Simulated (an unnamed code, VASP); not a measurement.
# Cross-check of CoTe2 (Mattagamite) between VASP and the unnamed code, part 2 of 2

Aim: how closely do two programs agree when they are given the same cell, functional and k mesh? The cell is taken from a series of runs on this material, whose earlier steps may have relaxed, scaled, displaced or heated it; both programs get it as it stands.

VASP 6.6.1 and the unnamed code.

So far: The starting structure; the unnamed code: relaxation of cell and atoms, PBEsol, DFT+U.

### 3. VASP: relaxation of cell and atoms, PBEsol, DFT+U

Level of this step: PBEsol, DFT+U (Co d 3.32 eV), spin-polarised from a ferromagnetic start; plane waves and PAW (Co, Te) (VASP).

The same cell, functional, mesh and smearing now go to VASP, with its own data sets.

Lines of VASP's logs that name or quote its potential files are left out.

INCAR

```
SYSTEM = CoTe2
PREC = Accurate
ENCUT = 600
EDIFF = 1E-07
NELM = 200
ISMEAR = 0
SIGMA = 0.1
LREAL = .FALSE.
ALGO = Normal
GGA = PS
NBANDS = 32
ISPIN = 2
MAGMOM = 1.26 1.26 -0.07 -0.07 -0.07 -0.07
LDAU = .TRUE.
LDAUTYPE = 2
LDAUL = 2 -1
LDAUU = 3.32 0
LDAUJ = 0 0
LDAUPRINT = 1
LASPH = .TRUE.
LMAXMIX = 4
LORBIT = 11
LWAVE = .FALSE.
LCHARG = .FALSE.
ISIF = 3
IBRION = 2
NSW = 80
EDIFFG = -0.005
GGA_COMPAT = .FALSE.
NELMIN = 4
KPAR = 2
```

POSCAR

```
CoTe2
1.0
    5.3010000000      0.0000000000      0.0000000000
    0.0000000000      6.2980000000      0.0000000000
    0.0000000000      0.0000000000      3.8820000000
Co Te
2 4
Direct
    0.0000000000      0.0000000000      0.0000000000
    0.5000000000      0.5000000000      0.5000000000
    0.2200000000      0.3600000000      0.0000000000
    0.2800000000      0.8600000000      0.5000000000
    0.7800000000      0.6400000000      0.0000000000
    0.7200000000      0.1400000000      0.5000000000
```

KPOINTS

```
Automatic mesh
0
Gamma
6 6 8
0 0 0
```

The projector-augmented-wave data sets are Co and Te (PBE family, release 64).

Run with:

```console
> mpirun -np 2 vasp_std
```

Numbers of over 12 decimals in the logs are rounded to 6 here.

Output:

```text
[banner, memory and clock lines left out]
running    2 mpi-ranks, on    1 nodes
 distrk:  each k-point on    1 cores,    2 groups
 distr:  one band on    1 cores,    1 groups

 POSCAR found type information on POSCAR CoTe
 POSCAR found :  2 types and       6 ions
|                                                                             |
|               ----> ADVICE to this user running VASP <----                  |
|                                                                             |
|     You enforced a specific xc type in the INCAR file but a different       |
|     [... a line on the potential file left out ...]
|     I HOPE YOU KNOW WHAT YOU ARE DOING!                                     |
|                                                                             |

 LDA part: xc-table for (Slater+PW92), standard interpolation
 POSCAR, INCAR and KPOINTS ok, starting setup
 FFT: planning ... GRIDC
 FFT: planning ... GRID_SOFT
 FFT: planning ... GRID
 WAVECAR not read
 entering main loop
       N       E                     dE             d eps       ncg     rms          rms(c)
DAV:   1     0.293363549617E+03    0.29336E+03   -0.17790E+04 10240   0.134E+03
DAV:   2     0.111076616680E+00   -0.29325E+03   -0.27893E+03 10664   0.292E+02
DAV:   3    -0.251080509742E+02   -0.25219E+02   -0.24157E+02 12512   0.980E+01
DAV:   4    -0.259712725756E+02   -0.86322E+00   -0.86036E+00 12312   0.174E+01
DAV:   5    -0.260031908634E+02   -0.31918E-01   -0.31915E-01 14520   0.356E+00    0.174E+01
DAV:   6    -0.279984965577E+02   -0.19953E+01   -0.14329E+01 11568   0.557E+01    0.164E+01
DAV:   7    -0.256984295633E+02    0.23001E+01   -0.10606E+01 12000   0.566E+01    0.852E+00
DAV:   8    -0.257643929964E+02   -0.65963E-01   -0.14523E+00 13752   0.115E+01    0.426E+00
DAV:   9    -0.258134650187E+02   -0.49072E-01   -0.17825E-01 14680   0.360E+00    0.166E+00
DAV:  10    -0.258208727668E+02   -0.74077E-02   -0.39726E-02 15056   0.242E+00    0.828E-01
DAV:  11    -0.258316585923E+02   -0.10786E-01   -0.29896E-02 15816   0.115E+00    0.405E-01
DAV:  12    -0.258325621806E+02   -0.90359E-03   -0.20104E-03 12768   0.345E-01    0.289E-01
DAV:  13    -0.258334017592E+02   -0.83958E-03   -0.58636E-04 16640   0.204E-01    0.149E-01
DAV:  14    -0.258340600205E+02   -0.65826E-03   -0.12390E-03 14920   0.220E-01    0.734E-02
DAV:  15    -0.258341039849E+02   -0.43964E-04   -0.14580E-04 13656   0.779E-02    0.451E-02
DAV:  16    -0.258341092853E+02   -0.53004E-05   -0.91202E-06 13376   0.212E-02    0.159E-02
DAV:  17    -0.258341141548E+02   -0.48696E-05   -0.83085E-06 15144   0.212E-02    0.776E-03
DAV:  18    -0.258341166459E+02   -0.24911E-05   -0.83545E-06 14232   0.173E-02    0.958E-03
DAV:  19    -0.258341170703E+02   -0.42436E-06   -0.11147E-06 10280   0.597E-03    0.325E-03
DAV:  20    -0.258341173440E+02   -0.27379E-06   -0.59547E-07  6704   0.515E-03    0.167E-03
DAV:  21    -0.258341174123E+02   -0.68231E-07   -0.19255E-07  7952   0.265E-03
   1 F= -.25834117E+02 E0= -.25829538E+02  d E =-.258341E+02  mag=     2.0007
[... from here on, the cycles between the ionic steps are left out ...]
   2 F= -.25845478E+02 E0= -.25841062E+02  d E =-.113609E-01  mag=     2.0001
   3 F= -.25847999E+02 E0= -.25843677E+02  d E =-.138813E-01  mag=     2.0000
   4 F= -.25850178E+02 E0= -.25845939E+02  d E =-.217934E-02  mag=     2.0000
   5 F= -.25850292E+02 E0= -.25846040E+02  d E =-.229358E-02  mag=     2.0000
   6 F= -.25850738E+02 E0= -.25846472E+02  d E =-.446078E-03  mag=     2.0000
   7 F= -.25850828E+02 E0= -.25846553E+02  d E =-.535459E-03  mag=     2.0000
   8 F= -.25850828E+02 E0= -.25846553E+02  d E =-.535890E-03  mag=     2.0000
 curvature:  -1.14 expect dE=-0.176E-04 dE for cont linesearch -0.806E-08
 trial: gam= 0.01537 g(F)=  0.683E-05 g(S)=  0.853E-05 ort = 0.223E-05 (trialstep = 0.125E+01)
 search vector abs. value=  0.156E-04
 bond charge predicted
       N       E                     dE             d eps       ncg     rms          rms(c)
DAV:   1    -0.258508614867E+02   -0.33287E-04   -0.10724E-03 11424   0.202E-01    0.395E-02
DAV:   2    -0.258508737773E+02   -0.12291E-04   -0.21461E-04 12760   0.231E-01    0.467E-02
DAV:   3    -0.258508445779E+02    0.29199E-04   -0.98961E-05 12072   0.175E-01    0.152E-02
DAV:   4    -0.258508409064E+02    0.36715E-05   -0.94949E-06 12000   0.199E-02    0.821E-03
DAV:   5    -0.258508402951E+02    0.61130E-06   -0.17482E-06 13368   0.166E-02    0.314E-03
DAV:   6    -0.258508402839E+02    0.11179E-07   -0.22167E-07  8072   0.326E-03
   9 F= -.25850840E+02 E0= -.25846565E+02  d E =-.120925E-04  mag=     2.0000
 trial-energy change:   -0.000012  1 .order   -0.000013   -0.000019   -0.000006
 step:   1.8708(harm=  1.8708)  dis= 0.00051  next Energy=   -25.850843 (dE=-0.144E-04)
 reached required accuracy - stopping structural energy minimisation
```

Hardware: 2 MPI ranks of AMD EPYC 9R45 (Zen 5), shared host.

From OUTCAR (step 3):

```text
ion  position               nearest neighbor table
   1  0.000  0.000  0.000-   3 2.55   5 2.55   4 2.60   6 2.60   4 2.60   6 2.60
   2  0.500  0.500  0.500-   4 2.55   6 2.55   5 2.60   3 2.60   3 2.60   5 2.60
   3  0.220  0.360  0.000-   1 2.55   2 2.60   2 2.60   5 2.92   5 3.45   6 3.57   6 3.57   6 3.57
                             6 3.57
   4  0.280  0.860  0.500-   2 2.55   1 2.60   1 2.60   6 2.92   6 3.45   5 3.57   5 3.57   5 3.57
                             5 3.57
   5  0.780  0.640  0.000-   1 2.55   2 2.60   2 2.60   3 2.92   3 3.45   4 3.57   4 3.57   4 3.57
                             4 3.57
   6  0.720  0.140  0.500-   2 2.55   1 2.60   1 2.60   4 2.92   4 3.45   3 3.57   3 3.57   3 3.57
                             3 3.57

  LATTYP: Found a simple orthorhombic cell.
 ALAT       =     3.8820000000
 B/A-ratio  =     1.3655332303
 C/A-ratio  =     1.6223596084

 Subroutine GETGRP returns: Found  8 space group operations
 (whereof  4 operations were pure point group operations)

The static configuration has the point symmetry C_2h.
 The point group associated with its full space group is D_2h.

 Found     80 irreducible k-points:

   k-points           NKPTS =     80   k-points in BZ     NKDIM =     80   number of bands    NBANDS=     32

   dimension x,y,z NGX =    42 NGY =   50 NGZ =   32
   dimension x,y,z NGXF=    84 NGYF=  100 NGZF=   64

   ENCUT  =  600.0 eV  44.10 Ry    6.64 a.u.  10.59 12.58  7.75*2*pi/ulx,y,z

   NELECT =      42.0000    total number of electrons

 k-points in reciprocal lattice and weights: Automatic mesh
   0.00000000  0.00000000  0.00000000       0.003
   0.16666667  0.00000000  0.00000000       0.007
   0.33333333  0.00000000  0.00000000       0.007
   0.50000000  0.00000000  0.00000000       0.003
   0.00000000  0.16666667  0.00000000       0.007
   0.16666667  0.16666667  0.00000000       0.014
   0.33333333  0.16666667  0.00000000       0.014
   0.50000000  0.16666667  0.00000000       0.007
   0.00000000  0.33333333  0.00000000       0.007
[...]
o =  0.8941  v = -0.5666 -0.0000 -0.1680  0.0000  0.8067  0.0000  0.0000  0.0000  0.0000  0.0000      0.0000  0.0000  0.0000  0.0000  0.0000  0.0000  0.0000  0.0000  0.0000  0.0000
  o =  0.9094  v = -0.5951 -0.0000  0.7606  0.0000 -0.2596  0.0000  0.0000  0.0000  0.0000  0.0000      0.0000  0.0000  0.0000  0.0000  0.0000  0.0000  0.0000  0.0000  0.0000  0.0000

 average (electrostatic) potential at core
       1 -78.8641       2 -78.8641       3 -85.9841       4 -85.9841       5 -85.9841
       6 -85.9841

 E-fermi :   8.8503

 spin component 1
 k-point     1 :       0.0000    0.0000    0.0000
  band No.  band energies     occupation
    ...
     17       6.1393      1.00000
     18       6.3668      1.00000
     19       6.4643      1.00000
     20       7.4272      1.00000
     21       8.4878      1.00000
     22      10.0789      0.00000
     23      10.1463      0.00000
     24      10.2575      0.00000
     25      10.5891      0.00000
     26      11.6904      0.00000
    ...

 k-point     2 :       0.1667    0.0000    0.0000
  band No.  band energies     occupation
    ...
     17       6.2251      1.00000
     18       6.5027      1.00000
     19       6.8401      1.00000
     20       7.8564      1.00000
     21       8.5963      0.99984
     22      10.0163      0.00000
     23      10.0270      0.00000
     24      10.1403      0.00000
     25      10.3135      0.00000
     26      10.9762      0.00000
    ...

 k-point     3 :       0.3333    0.0000    0.0000
  band No.  band energies     occupation
    ...
     17       6.6344      1.00000
     18       6.7948      1.00000
     19       7.6203      1.00000
     20       8.5374      1.00000
     21       8.8460      0.52406
     22       9.3165      0.00000
     23       9.8448      0.00000
     24       9.8538      0.00000
     25      10.0546      0.00000
     26      10.3788      0.00000
    ...

 k-point     4 :       0.5000    0.0000    0.0000
  band No.  band energies     occupation
    ...
     16       6.2638      1.00000
     17       7.0705      1.00000
     18       7.0705      1.00000
     19       7.6444      1.00000
     20       7.6444      1.00000
     21       9.5518      0.00000
     22       9.5518      0.00000
     23       9.7015      0.00000
     24       9.7015      0.00000
     25       9.9468      0.00000
    ...

 k-point     5 :       0.0000    0.1667    0.0000
  band No.  band energies     occupation
    ...
     17       6.2768      1.00000
     18       6.3815      1.00000
     19       6.7171      1.00000
     20       7.5062      1.00000
     21       8.2238      1.00000
     22       9.6943      0.00000
     23       9.8186      0.00000
     24      10.2277      0.00000
     25      10.5934      0.00000
     26      11.4254      0.00000
    ...

 k-point     6 :       0.1667    0.1667    0.0000
  band No.  band energies     occupation
    ...
     17       6.3516      1.00000
     18       6.4471      1.00000
     19       6.7362      1.00000
     20       8.1826      1.00000
     21       8.3263      1.00000
     22       9.6238      0.00000
     23       9.8061      0.00000
     24      10.0348      0.00000
     25      10.1469      0.00000
     26      11.0828      0.00000
    ...

  Total        0.0054339     -0.0040432      0.0005768      0.0000000      0.0000000      0.0000000
  in kB        0.0669818     -0.0498384      0.0071100      0.0000000      0.0000000      0.0000000
  external PRESSURE =       0.0080845 kB  Pullay stress =       0.0000000 kB

  energy-cutoff  :      600.00
  volume of cell :      129.98
      direct lattice vectors                 reciprocal lattice vectors
     5.270250988  0.000000000  0.000000000     0.189744284  0.000000000  0.000000000
    -0.000000000  6.327281388  0.000000000    -0.000000000  0.158045761  0.000000000
     0.000000000  0.000000000  3.897786147     0.000000000  0.000000000  0.256555892

 POSITION                                       TOTAL-FORCE (eV/Angst)
 -----------------------------------------------------------------------------------
     -0.00000      0.00000      0.00000         0.000000      0.000000      0.000000
      2.63513      3.16364      1.94889        -0.000000      0.000000      0.000000
      1.15665      2.30675      0.00000        -0.002929     -0.000713     -0.000000
      1.47847      5.47039      1.94889         0.002929     -0.000713      0.000000
      4.11360      4.02053      0.00000         0.002929      0.000713      0.000000
      3.79178      0.85689      1.94889        -0.002929      0.000713     -0.000000
 -----------------------------------------------------------------------------------
    total drift:                               -0.000000      0.000000     -0.000000

  FREE ENERGIE OF THE ION-ELECTRON SYSTEM (eV)
  ---------------------------------------------------
  free  energy   TOTEN  =       -25.8508402839 eV

  energy  without entropy=      -25.8422896254  energy(sigma->0) =      -25.84656495

 reached required accuracy - stopping structural energy minimisation

 total charge
# of ion       s       p       d       tot
------------------------------------------
    1        0.377   0.447   7.501   8.326
    2        0.377   0.447   7.501   8.326
    3        1.391   1.905   0.069   3.365
    4        1.391   1.905   0.069   3.365
    5        1.391   1.905   0.069   3.365
    6        1.391   1.905   0.069   3.365
--------------------------------------------------
tot          6.319   8.513  15.278  30.110

 magnetization (x)
# of ion       s       p       d       tot
------------------------------------------
    1        0.009   0.001   1.243   1.253
    2        0.009   0.001   1.243   1.253
    3        0.015  -0.096   0.000  -0.081
    4        0.015  -0.096   0.000  -0.081
    5        0.015  -0.096   0.000  -0.081
    6        0.015  -0.096   0.000  -0.081
--------------------------------------------------
tot          0.077  -0.384   2.487   2.180

[... 6 further parts left out ...]
```

CONTCAR:

```
CoTe2
   1.00000000000000
     5.2702509881927915    0.0000000000000000    0.0000000000000000
    -0.0000000000000000    6.3272813879377470    0.0000000000000000
     0.0000000000000000    0.0000000000000000    3.8977861466141750
  Co              Te
     2     4
Direct
     0.0000000000000000    0.0000000000000000    0.0000000000000000
     0.5000000000000000    0.5000000000000000    0.5000000000000000
     0.2194683694345934    0.3645720653329221    0.0000000000000000
     0.2805316305654066    0.8645720653329223    0.5000000000000000
     0.7805316305654069    0.6354279346670777    0.0000000000000000
     0.7194683694345931    0.1354279346670778    0.5000000000000000
```

The magnetic state follows from one typed start and may not be the lowest. A U on the itinerant d states of such a compound is hard to justify; it moves the bands at the Fermi level and favours large moments.

### 4. Differences

Known differences besides the potentials themselves: VASP starts from the moments at which the unnamed code ended; U acts on the PAW sphere in VASP and on atomic orbitals in the unnamed code, so only states and trends compare; the data sets hold 98 valence electrons in the unnamed code (on its default PAW (the set named soft_2) files) and 42 in VASP; the cutoff is 420 eV in the unnamed code and 600 eV in VASP; the unnamed code makes its cores anew for this functional, VASP keeps those of its PBE data sets; the unnamed code adds a Pulay correction to the stress that steers its cell, VASP none; site moments are counted in spheres of each program's own size. Total energies have different zeros and are not compared.

Compared:

```csv
quantity,unnamed code,VASP,difference
volume (Å³),131.19,129.98,+0.93 %
"edge a after relaxation, in the typed setting (Å)",5.273,5.270,+0.05 %
"edge b after relaxation, in the typed setting (Å)",6.348,6.327,+0.32 %
"edge c after relaxation, in the typed setting (Å)",3.920,3.898,+0.56 %
total moment (μB),2.00,2.00,0.00
moment on Co1 (μB),1.26,1.25,+0.01
moment on Co2 (μB),1.26,1.25,+0.01
moment on Te3 (μB),-0.07,-0.08,+0.02
moment on Te4 (μB),-0.07,-0.08,+0.02
moment on Te5 (μB),-0.07,-0.08,+0.02
moment on Te6 (μB),-0.07,-0.08,+0.02
```

### 5. What came out

* difference in volume (relaxation of cell and atoms, PBEsol, DFT+U): 0.93 %

**Reading.** The difference in volume is 0.93 % (relaxation of cell and atoms, PBEsol, DFT+U). The data sets hold unlike numbers of valence electrons (98 in the unnamed code and 42 in VASP), so part of the differences may come from the potentials. How closely two codes agree says nothing of how well the functional describes the real material.

[Lines on the potential files, build, host, timing and source positions are cut from VASP's logs without a mark.]

[Logs are printed without paths, hosts, clocks, repeated set-up lines and the standing remarks that a program may print on its own settings, such as how far it seeks lower states.]

[Hosts, paths, dates, database ids (printed as entryN), source tags and the programs' standing remarks are cut or masked in the printed files.]

[VASP runs that did not converge can be left out without a line of their own.]
